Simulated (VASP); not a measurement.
# Nb3Sb: molecular dynamics, part 2 of 3

Wanted: temperature and structure of Nb3Sb along a short trajectory. The start is a cell from a database of measured crystal structures.

VASP 6.6.1; PBEsol; plane waves and PAW (Sb, Nb_pv).

So far. Step 2 (Relax the host): The run ended after 3 ionic steps, 0.002 eV below its first step, once forces and stress met EDIFFG = -0.02.

### Step 3. Molecular dynamics

System of this step: Nb3Sb. The structure is cubic, space group Pm-3n (No. 223). Conventional cell: a = 5.255 Å, b = 5.255 Å, c = 5.255 Å, α = 90.00°, β = 90.00°, γ = 90.00°. Nearest to Sb lie 12 Nb at 2.94 Å. Nb has 2 Nb at 2.63 Å and 4 Sb at 2.94 Å nearest. Farther neighbours are not listed.

Few k-points, a looser threshold and, at fixed cell, a modest cutoff make many steps affordable, at some cost in the accuracy of forces and more in that of pressure. The electronic smearing is set to the highest ionic temperature of the stage, and to no less than 300 K.

Contents of INCAR:

```
SYSTEM = Nb3Sb
PREC = Normal
ENCUT = 220
EDIFF = 1E-04
NELM = 120
ISMEAR = -1
SIGMA = 0.0259
LREAL = Auto
ALGO = VeryFast
GGA = PS
LWAVE = .FALSE.
LCHARG = .FALSE.
KPAR = 4
IBRION = 0
NSW = 150
POTIM = 2
TEBEG = 300
TEEND = 300
ISYM = 0
ISIF = 2
NELMIN = 4
MAXMIX = 40
NBLOCK = 1
RANDOM_SEED = 737992 0 0
NWRITE = 1
MDALGO = 5
CSVR_PERIOD = 20
```

Contents of POSCAR:

```
Nb3Sb
1.0
   -5.2549349583      5.2549349583      5.2549349583
    5.2549349583     -5.2549349583      5.2549349583
    5.2549349583      5.2549349583     -5.2549349583
Sb Nb
8 24
Direct
    0.5000000000      0.5000000000      0.5000000000
    0.0000000000      0.0000000000      0.5000000000
    0.0000000000      0.5000000000      0.0000000000
    0.5000000000      0.0000000000      0.0000000000
    0.0000000000      0.0000000000      0.0000000000
    0.5000000000      0.5000000000      0.0000000000
    0.5000000000      0.0000000000      0.5000000000
    0.0000000000      0.5000000000      0.5000000000
    0.3750000000      0.1250000000      0.2500000000
    0.8750000000      0.6250000000      0.2500000000
    0.8750000000      0.1250000000      0.7500000000
    0.3750000000      0.6250000000      0.7500000000
    0.6250000000      0.3750000000      0.2500000000
    0.1250000000      0.8750000000      0.2500000000
    0.1250000000      0.3750000000      0.7500000000
    0.6250000000      0.8750000000      0.7500000000
    0.1250000000      0.2500000000      0.3750000000
    0.6250000000      0.7500000000      0.3750000000
    0.6250000000      0.2500000000      0.8750000000
    0.1250000000      0.7500000000      0.8750000000
    0.2500000000      0.6250000000      0.3750000000
    0.7500000000      0.1250000000      0.3750000000
    0.7500000000      0.6250000000      0.8750000000
    0.2500000000      0.1250000000      0.8750000000
    0.3750000000      0.2500000000      0.6250000000
    0.8750000000      0.7500000000      0.6250000000
    0.8750000000      0.2500000000      0.1250000000
    0.3750000000      0.7500000000      0.1250000000
    0.2500000000      0.3750000000      0.1250000000
    0.7500000000      0.8750000000      0.1250000000
    0.7500000000      0.3750000000      0.6250000000
    0.2500000000      0.8750000000      0.6250000000
```

Contents of KPOINTS:

```
Automatic mesh
0
Gamma
2 2 2
0 0 0
```

The projector-augmented-wave data sets are Sb and Nb_pv (PBE family, release 64).

On the command line:

```
$ mpirun -np 4 vasp_std
```

What it wrote:

```text
[banner, memory and clock lines left out]
running    4 mpi-ranks, on    1 nodes
 distrk:  each k-point on    1 cores,    4 groups
 distr:  one band on    1 cores,    1 groups

 POSCAR found type information on POSCAR SbNb
 POSCAR found :  2 types and      32 ions
 [... a notice as in an earlier step ...]

 LDA part: xc-table for (Slater+PW92), standard interpolation
 POSCAR, INCAR and KPOINTS ok, starting setup
 FFT: planning ... GRIDC
 FFT: planning ... GRID_SOFT
 FFT: planning ... GRID
 WAVECAR not read
 prediction of wavefunctions initialized - no I/O
 entering main loop
       N       E                     dE             d eps       ncg     rms          rms(c)
RMM:   1     0.205019497790E+03    0.20502E+03   -0.10776E+05  1456   0.896E+02
RMM:   2    -0.539990465688E+03   -0.74501E+03   -0.28217E+04  1456   0.386E+02
RMM:   3    -0.893775200932E+02    0.45061E+03   -0.36805E+03  1456   0.299E+02
RMM:   4    -0.186787845387E+03   -0.97410E+02   -0.10364E+03  1456   0.107E+02
RMM:   5    -0.236690831791E+03   -0.49903E+02   -0.45489E+02  1456   0.728E+01
RMM:   6    -0.264122389262E+03   -0.27432E+02   -0.26459E+02  1456   0.458E+01
RMM:   7    -0.280953831350E+03   -0.16831E+02   -0.15836E+02  1456   0.374E+01
RMM:   8    -0.291847348048E+03   -0.10894E+02   -0.10586E+02  1456   0.256E+01
RMM:   9    -0.309930555207E+03   -0.18083E+02   -0.17684E+02  3893   0.228E+01
RMM:  10    -0.316061067709E+03   -0.61305E+01   -0.60020E+01  3919   0.701E+00
RMM:  11    -0.317860488096E+03   -0.17994E+01   -0.16211E+01  4331   0.359E+00
RMM:  12    -0.318757477570E+03   -0.89699E+00   -0.69346E+00  3498   0.184E+00    0.103E+02
RMM:  13    -0.308086684225E+03    0.10671E+02   -0.21439E+01  4518   0.120E+01    0.471E+01
RMM:  14    -0.305836420149E+03    0.22503E+01   -0.15026E+01  4322   0.885E+00    0.428E+00
RMM:  15    -0.305894805193E+03   -0.58385E-01   -0.25738E+00  3542   0.265E+00    0.280E+00
RMM:  16    -0.306022671542E+03   -0.12787E+00   -0.12593E+00  3753   0.129E+00    0.879E-01
RMM:  17    -0.306075168348E+03   -0.52497E-01   -0.58889E-01  3705   0.805E-01    0.304E-01
RMM:  18    -0.306115312661E+03   -0.40144E-01   -0.40288E-01  3796   0.483E-01    0.205E-01
RMM:  19    -0.306137538295E+03   -0.22226E-01   -0.21002E-01  3859   0.313E-01    0.738E-02
RMM:  20    -0.306153873210E+03   -0.16335E-01   -0.15657E-01  3087   0.208E-01    0.522E-02
RMM:  21    -0.306163660460E+03   -0.97872E-02   -0.92501E-02  2746   0.156E-01    0.280E-02
RMM:  22    -0.306170792477E+03   -0.71320E-02   -0.67982E-02  2623   0.118E-01    0.244E-02
RMM:  23    -0.306175417974E+03   -0.46255E-02   -0.43587E-02  2486   0.931E-02    0.126E-02
RMM:  24    -0.306178711504E+03   -0.32935E-02   -0.31184E-02  2440   0.718E-02    0.182E-02
RMM:  25    -0.306180942356E+03   -0.22309E-02   -0.20991E-02  1723   0.560E-02    0.224E-02
RMM:  26    -0.306182552992E+03   -0.16106E-02   -0.15249E-02  1624   0.452E-02    0.247E-02
RMM:  27    -0.306183665108E+03   -0.11121E-02   -0.10516E-02  1490   0.374E-02    0.261E-02
RMM:  28    -0.306184469052E+03   -0.80394E-03   -0.76421E-03  1382   0.306E-02    0.287E-02
RMM:  29    -0.306185015437E+03   -0.54638E-03   -0.51776E-03  1259   0.256E-02    0.311E-02
RMM:  30    -0.306185400627E+03   -0.38519E-03   -0.36605E-03  1137   0.211E-02    0.329E-02
RMM:  31    -0.306185665659E+03   -0.26503E-03   -0.25716E-03  1132   0.187E-02    0.316E-02
RMM:  32    -0.306185849465E+03   -0.18381E-03   -0.17628E-03  1101   0.162E-02    0.321E-02
RMM:  33    -0.306185974381E+03   -0.12492E-03   -0.12310E-03  1129   0.146E-02    0.307E-02
RMM:  34    -0.306186059662E+03   -0.85281E-04   -0.85816E-04  1209   0.133E-02
      1 T=   277. E= -.30507616E+03 F= -.30618606E+03 E0= -.30617704E+03  EK= 0.11099E+01 SP= 0.00E+00 SK= 0.00E+00
 bond charge predicted
       N       E                     dE             d eps       ncg     rms          rms(c)
RMM:   1    -0.306135219820E+03    0.50755E-01   -0.24906E+00  2912   0.458E+00    0.906E-01
RMM:   2    -0.306169136526E+03   -0.33917E-01   -0.36986E-01  3043   0.217E+00    0.339E-01
RMM:   3    -0.306177982004E+03   -0.88455E-02   -0.95341E-02  3536   0.906E-01    0.182E-01
RMM:   4    -0.306181415117E+03   -0.34331E-02   -0.36769E-02  4342   0.544E-01    0.284E-01
RMM:   5    -0.306181054100E+03    0.36102E-03   -0.24118E-03  3662   0.115E-01    0.201E-01
RMM:   6    -0.306181024861E+03    0.29239E-04   -0.31692E-03  3476   0.123E-01    0.143E-01
RMM:   7    -0.306181118978E+03   -0.94116E-04   -0.12112E-03  2901   0.762E-02    0.112E-01
RMM:   8    -0.306180913994E+03    0.20498E-03   -0.35581E-04  2027   0.395E-02    0.603E-02
RMM:   9    -0.306180915299E+03   -0.13052E-05   -0.15899E-04  1762   0.263E-02
      2 T=   270. E= -.30510047E+03 F= -.30618092E+03 E0= -.30617198E+03  EK= 0.10804E+01 SP= 0.00E+00 SK= 0.00E+00
[... from here on, the cycles between the ionic steps are left out ...]
      3 T=   289. E= -.30500848E+03 F= -.30616548E+03 E0= -.30615682E+03  EK= 0.11570E+01 SP= 0.00E+00 SK= 0.00E+00
      5 T=   272. E= -.30501135E+03 F= -.30610168E+03 E0= -.30609391E+03  EK= 0.10903E+01 SP= 0.00E+00 SK= 0.00E+00
      7 T=   280. E= -.30487717E+03 F= -.30599902E+03 E0= -.30599205E+03  EK= 0.11218E+01 SP= 0.00E+00 SK= 0.00E+00
      9 T=   238. E= -.30490702E+03 F= -.30586036E+03 E0= -.30585414E+03  EK= 0.95334E+00 SP= 0.00E+00 SK= 0.00E+00
     11 T=   244. E= -.30471887E+03 F= -.30569642E+03 E0= -.30569066E+03  EK= 0.97755E+00 SP= 0.00E+00 SK= 0.00E+00
     13 T=   204. E= -.30469222E+03 F= -.30551026E+03 E0= -.30550480E+03  EK= 0.81805E+00 SP= 0.00E+00 SK= 0.00E+00
     15 T=   172. E= -.30463607E+03 F= -.30532653E+03 E0= -.30532123E+03  EK= 0.69046E+00 SP= 0.00E+00 SK= 0.00E+00
     17 T=   170. E= -.30447229E+03 F= -.30515380E+03 E0= -.30514862E+03  EK= 0.68151E+00 SP= 0.00E+00 SK= 0.00E+00
     19 T=   154. E= -.30437165E+03 F= -.30498880E+03 E0= -.30498373E+03  EK= 0.61715E+00 SP= 0.00E+00 SK= 0.00E+00
     21 T=   155. E= -.30422696E+03 F= -.30484670E+03 E0= -.30484176E+03  EK= 0.61974E+00 SP= 0.00E+00 SK= 0.00E+00
     23 T=   157. E= -.30409907E+03 F= -.30472963E+03 E0= -.30472484E+03  EK= 0.63056E+00 SP= 0.00E+00 SK= 0.00E+00
     25 T=   171. E= -.30395716E+03 F= -.30464217E+03 E0= -.30463755E+03  EK= 0.68501E+00 SP= 0.00E+00 SK= 0.00E+00
     27 T=   162. E= -.30393534E+03 F= -.30458548E+03 E0= -.30458099E+03  EK= 0.65014E+00 SP= 0.00E+00 SK= 0.00E+00
     29 T=   189. E= -.30379956E+03 F= -.30455865E+03 E0= -.30455423E+03  EK= 0.75909E+00 SP= 0.00E+00 SK= 0.00E+00
     31 T=   213. E= -.30369758E+03 F= -.30455132E+03 E0= -.30454684E+03  EK= 0.85373E+00 SP= 0.00E+00 SK= 0.00E+00
[...]
37 T=   297. E= -.30337278E+03 F= -.30456445E+03 E0= -.30455916E+03  EK= 0.11917E+01 SP= 0.00E+00 SK= 0.00E+00
     39 T=   301. E= -.30334707E+03 F= -.30455442E+03 E0= -.30454895E+03  EK= 0.12073E+01 SP= 0.00E+00 SK= 0.00E+00
     41 T=   254. E= -.30351562E+03 F= -.30453436E+03 E0= -.30452889E+03  EK= 0.10187E+01 SP= 0.00E+00 SK= 0.00E+00
     43 T=   262. E= -.30346581E+03 F= -.30451650E+03 E0= -.30451096E+03  EK= 0.10507E+01 SP= 0.00E+00 SK= 0.00E+00
     45 T=   279. E= -.30338655E+03 F= -.30450562E+03 E0= -.30449992E+03  EK= 0.11191E+01 SP= 0.00E+00 SK= 0.00E+00
     47 T=   299. E= -.30330950E+03 F= -.30450610E+03 E0= -.30450009E+03  EK= 0.11966E+01 SP= 0.00E+00 SK= 0.00E+00
     49 T=   360. E= -.30307942E+03 F= -.30452053E+03 E0= -.30451412E+03  EK= 0.14411E+01 SP= 0.00E+00 SK= 0.00E+00
     51 T=   353. E= -.30313159E+03 F= -.30454717E+03 E0= -.30454014E+03  EK= 0.14156E+01 SP= 0.00E+00 SK= 0.00E+00
     53 T=   336. E= -.30323889E+03 F= -.30458409E+03 E0= -.30457619E+03  EK= 0.13452E+01 SP= 0.00E+00 SK= 0.00E+00
     55 T=   329. E= -.30331089E+03 F= -.30463052E+03 E0= -.30462159E+03  EK= 0.13196E+01 SP= 0.00E+00 SK= 0.00E+00
     57 T=   323. E= -.30339248E+03 F= -.30468849E+03 E0= -.30467866E+03  EK= 0.12960E+01 SP= 0.00E+00 SK= 0.00E+00
     59 T=   311. E= -.30351185E+03 F= -.30475817E+03 E0= -.30474788E+03  EK= 0.12463E+01 SP= 0.00E+00 SK= 0.00E+00
     61 T=   282. E= -.30370142E+03 F= -.30483003E+03 E0= -.30481984E+03  EK= 0.11286E+01 SP= 0.00E+00 SK= 0.00E+00
     63 T=   326. E= -.30359869E+03 F= -.30490542E+03 E0= -.30489564E+03  EK= 0.13067E+01 SP= 0.00E+00 SK= 0.00E+00
     65 T=   338. E= -.30362838E+03 F= -.30498411E+03 E0= -.30497501E+03  EK= 0.13557E+01 SP= 0.00E+00 SK= 0.00E+00
     67 T=   427. E= -.30334589E+03 F= -.30505819E+03 E0= -.30505006E+03  EK= 0.17123E+01 SP= 0.00E+00 SK= 0.00E+00
     69 T=   422. E= -.30342306E+03 F= -.30511523E+03 E0= -.30510817E+03  EK= 0.16922E+01 SP= 0.00E+00 SK= 0.00E+00
     71 T=   413. E= -.30348988E+03 F= -.30514661E+03 E0= -.30514033E+03  EK= 0.16567E+01 SP= 0.00E+00 SK= 0.00E+00
     73 T=   401. E= -.30354868E+03 F= -.30515481E+03 E0= -.30514888E+03  EK= 0.16061E+01 SP= 0.00E+00 SK= 0.00E+00
     75 T=   379. E= -.30362450E+03 F= -.30514306E+03 E0= -.30513721E+03  EK= 0.15186E+01 SP= 0.00E+00 SK= 0.00E+00
     77 T=   347. E= -.30372711E+03 F= -.30511611E+03 E0= -.30511005E+03  EK= 0.13890E+01 SP= 0.00E+00 SK= 0.00E+00
     79 T=   337. E= -.30372863E+03 F= -.30507841E+03 E0= -.30507222E+03  EK= 0.13498E+01 SP= 0.00E+00 SK= 0.00E+00
     81 T=   348. E= -.30363625E+03 F= -.30503091E+03 E0= -.30502453E+03  EK= 0.13947E+01 SP= 0.00E+00 SK= 0.00E+00
     83 T=   303. E= -.30376078E+03 F= -.30497382E+03 E0= -.30496718E+03  EK= 0.12130E+01 SP= 0.00E+00 SK= 0.00E+00
     85 T=   284. E= -.30377386E+03 F= -.30491168E+03 E0= -.30490465E+03  EK= 0.11378E+01 SP= 0.00E+00 SK= 0.00E+00
     87 T=   256. E= -.30382253E+03 F= -.30485014E+03 E0= -.30484244E+03  EK= 0.10276E+01 SP= 0.00E+00 SK= 0.00E+00
     89 T=   257. E= -.30376436E+03 F= -.30479267E+03 E0= -.30478410E+03  EK= 0.10283E+01 SP= 0.00E+00 SK= 0.00E+00
     91 T=   231. E= -.30381517E+03 F= -.30474003E+03 E0= -.30473067E+03  EK= 0.92486E+00 SP= 0.00E+00 SK= 0.00E+00
     93 T=   184. E= -.30396387E+03 F= -.30470203E+03 E0= -.30469270E+03  EK= 0.73816E+00 SP= 0.00E+00 SK= 0.00E+00
     95 T=   157. E= -.30405619E+03 F= -.30468683E+03 E0= -.30467845E+03  EK= 0.63064E+00 SP= 0.00E+00 SK= 0.00E+00
     97 T=   159. E= -.30406237E+03 F= -.30469807E+03 E0= -.30469093E+03  EK= 0.63570E+00 SP= 0.00E+00 SK= 0.00E+00
     99 T=   193. E= -.30396498E+03 F= -.30473858E+03 E0= -.30473259E+03  EK= 0.77360E+00 SP= 0.00E+00 SK= 0.00E+00
    101 T=   180. E= -.30408331E+03 F= -.30480524E+03 E0= -.30480008E+03  EK= 0.72193E+00 SP= 0.00E+00 SK= 0.00E+00
    103 T=   212. E= -.30404534E+03 F= -.30489347E+03 E0= -.30488875E+03  EK= 0.84813E+00 SP= 0.00E+00 SK= 0.00E+00
    105 T=   254. E= -.30398225E+03 F= -.30500110E+03 E0= -.30499655E+03  EK= 0.10189E+01 SP= 0.00E+00 SK= 0.00E+00
    107 T=   272. E= -.30403261E+03 F= -.30512190E+03 E0= -.30511724E+03  EK= 0.10893E+01 SP= 0.00E+00 SK= 0.00E+00
    109 T=   333. E= -.30391187E+03 F= -.30524424E+03 E0= -.30523944E+03  EK= 0.13324E+01 SP= 0.00E+00 SK= 0.00E+00
    111 T=   323. E= -.30406548E+03 F= -.30536073E+03 E0= -.30535573E+03  EK= 0.12952E+01 SP= 0.00E+00 SK= 0.00E+00
    113 T=   326. E= -.30414989E+03 F= -.30545489E+03 E0= -.30544964E+03  EK= 0.13050E+01 SP= 0.00E+00 SK= 0.00E+00
    115 T=   377. E= -.30401808E+03 F= -.30552699E+03 E0= -.30552124E+03  EK= 0.15089E+01 SP= 0.00E+00 SK= 0.00E+00
    117 T=   355. E= -.30414704E+03 F= -.30557031E+03 E0= -.30556380E+03  EK= 0.14233E+01 SP= 0.00E+00 SK= 0.00E+00
    119 T=   348. E= -.30418671E+03 F= -.30558117E+03 E0= -.30557395E+03  EK= 0.13945E+01 SP= 0.00E+00 SK= 0.00E+00
    121 T=   356. E= -.30413831E+03 F= -.30556525E+03 E0= -.30555764E+03  EK= 0.14269E+01 SP= 0.00E+00 SK= 0.00E+00
    123 T=   328. E= -.30420932E+03 F= -.30552517E+03 E0= -.30551776E+03  EK= 0.13158E+01 SP= 0.00E+00 SK= 0.00E+00
    125 T=   328. E= -.30415321E+03 F= -.30546761E+03 E0= -.30546060E+03  EK= 0.13144E+01 SP= 0.00E+00 SK= 0.00E+00
    127 T=   302. E= -.30418614E+03 F= -.30539641E+03 E0= -.30538985E+03  EK= 0.12103E+01 SP= 0.00E+00 SK= 0.00E+00
    129 T=   242. E= -.30435523E+03 F= -.30532506E+03 E0= -.30531873E+03  EK= 0.96983E+00 SP= 0.00E+00 SK= 0.00E+00
    131 T=   247. E= -.30427486E+03 F= -.30526324E+03 E0= -.30525725E+03  EK= 0.98838E+00 SP= 0.00E+00 SK= 0.00E+00
    133 T=   312. E= -.30395923E+03 F= -.30520963E+03 E0= -.30520386E+03  EK= 0.12504E+01 SP= 0.00E+00 SK= 0.00E+00
    135 T=   287. E= -.30401246E+03 F= -.30516214E+03 E0= -.30515664E+03  EK= 0.11497E+01 SP= 0.00E+00 SK= 0.00E+00
    137 T=   288. E= -.30397160E+03 F= -.30512620E+03 E0= -.30512086E+03  EK= 0.11546E+01 SP= 0.00E+00 SK= 0.00E+00
    139 T=   294. E= -.30392186E+03 F= -.30510016E+03 E0= -.30509498E+03  EK= 0.11783E+01 SP= 0.00E+00 SK= 0.00E+00
    141 T=   268. E= -.30400587E+03 F= -.30508080E+03 E0= -.30507563E+03  EK= 0.10749E+01 SP= 0.00E+00 SK= 0.00E+00
    143 T=   282. E= -.30393617E+03 F= -.30506620E+03 E0= -.30506090E+03  EK= 0.11300E+01 SP= 0.00E+00 SK= 0.00E+00
    145 T=   288. E= -.30389530E+03 F= -.30505110E+03 E0= -.30504537E+03  EK= 0.11558E+01 SP= 0.00E+00 SK= 0.00E+00
    147 T=   249. E= -.30403134E+03 F= -.30502966E+03 E0= -.30502327E+03  EK= 0.99832E+00 SP= 0.00E+00 SK= 0.00E+00
    149 T=   267. E= -.30393134E+03 F= -.30500226E+03 E0= -.30499511E+03  EK= 0.10709E+01 SP= 0.00E+00 SK= 0.00E+00
Information: wavefunction orthogonal band  168  0.8676
Information: wavefunction orthogonal band  169  0.8875
Information: wavefunction orthogonal band  175  0.8928
Information: wavefunction orthogonal band  176  0.8543
Information: wavefunction orthogonal band  170  0.8836
Information: wavefunction orthogonal band  178  0.8984
 bond charge predicted
 prediction of wavefunctions
       N       E                     dE             d eps       ncg     rms          rms(c)
RMM:   1    -0.304982474472E+03    0.19726E-01   -0.75055E-02  3872   0.643E-01    0.176E-02
RMM:   2    -0.304984168036E+03   -0.16936E-02   -0.16901E-02  3885   0.366E-01    0.205E-02
RMM:   3    -0.304984856155E+03   -0.68812E-03   -0.67366E-03  4011   0.146E-01    0.275E-02
RMM:   4    -0.304985084459E+03   -0.22830E-03   -0.23475E-03  2525   0.475E-02    0.224E-02
RMM:   5    -0.304985205690E+03   -0.12123E-03   -0.12639E-03  2232   0.325E-02    0.160E-02
RMM:   6    -0.304985289261E+03   -0.83571E-04   -0.86553E-04  2023   0.251E-02
    150 T=   274. E= -.30388708E+03 F= -.30498529E+03 E0= -.30497785E+03  EK= 0.10982E+01 SP= 0.00E+00 SK= 0.00E+00
Information: wavefunction orthogonal band  163  0.8780
Information: wavefunction orthogonal band  181  0.8893
Information: wavefunction orthogonal band  182  0.8969
Information: wavefunction orthogonal band  171  0.8862
Information: wavefunction orthogonal band  172  0.8845
Information: wavefunction orthogonal band  174  0.8341
Information: wavefunction orthogonal band  180  0.8922
 bond charge predicted
 prediction of wavefunctions
 wavefunctions rotated
```

Elapsed: 2.8 h, on 4 MPI ranks of AMD EPYC 7R43, shared host; peak memory 2.1 GiB; 11 h of CPU time.

(Continued in part 3 of 3.)

[Lines on the potential files, build, host, timing and source positions are cut from VASP's logs without a mark.]

[Logs are printed without paths, hosts, clocks, repeated set-up lines and the standing remarks that a program may print on its own settings, such as how far it seeks lower states.]

[Hosts, paths, dates, database ids (printed as entryN), source tags and the programs' standing remarks are cut or masked in the printed files.]

[Runs that stopped without an error message from VASP are left out.]
